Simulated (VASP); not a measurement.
A run of VASP 6.6.1:

The input INCAR:

```
PREC = Accurate ; ENCUT = 520
EDIFF = 1E-7 ; ISMEAR = -1
SIGMA = 0.05 ; LREAL = False
LASPH = True ; NELM = 60
ALGO = Normal ; ISIF = 2
LWAVE = False ; LCHARG = False
GGA = PS ; NBANDS = 26
```

The input KPOINTS:

```
regular mesh
0
Gamma
  7 7 4
```

Contents of POSCAR:

```
Cd2SeS
1.0
    4.2976524075      0.0000000000      0.0000000000
   -2.1488262038      3.7218761616      0.0000000000
    0.0000000000      0.0000000000      7.0078730001
Cd Se S
2 1 1
Direct
    0.3333333333      0.6666666667      0.0096440000
    0.0000000000      0.0000000000      0.4902270000
    0.3333333333      0.6666666667      0.6257460000
    0.0000000000      0.0000000000      0.1223820000
```

Potentials or basis: VASP PAW PBE potentials, release 64 (Cd, Se, S).

Launch:

```bash
$ cat potpaw_PBE.64/Cd/POTCAR potpaw_PBE.64/Se/POTCAR potpaw_PBE.64/S/POTCAR > POTCAR
$ mpirun -np 1 vasp_std > vasp.out
```

Hardware: 1 thread of Intel(R) Xeon(R) 6975P-C (Granite Rapids), with other jobs on the host.

Q: How long does it take, and how much memory?

A: It took 31 s on 1 thread of Intel(R) Xeon(R) 6975P-C (Granite Rapids), with other jobs on the host, peak memory 0.27 GiB. Counts: scf iterations 16, k points 28.
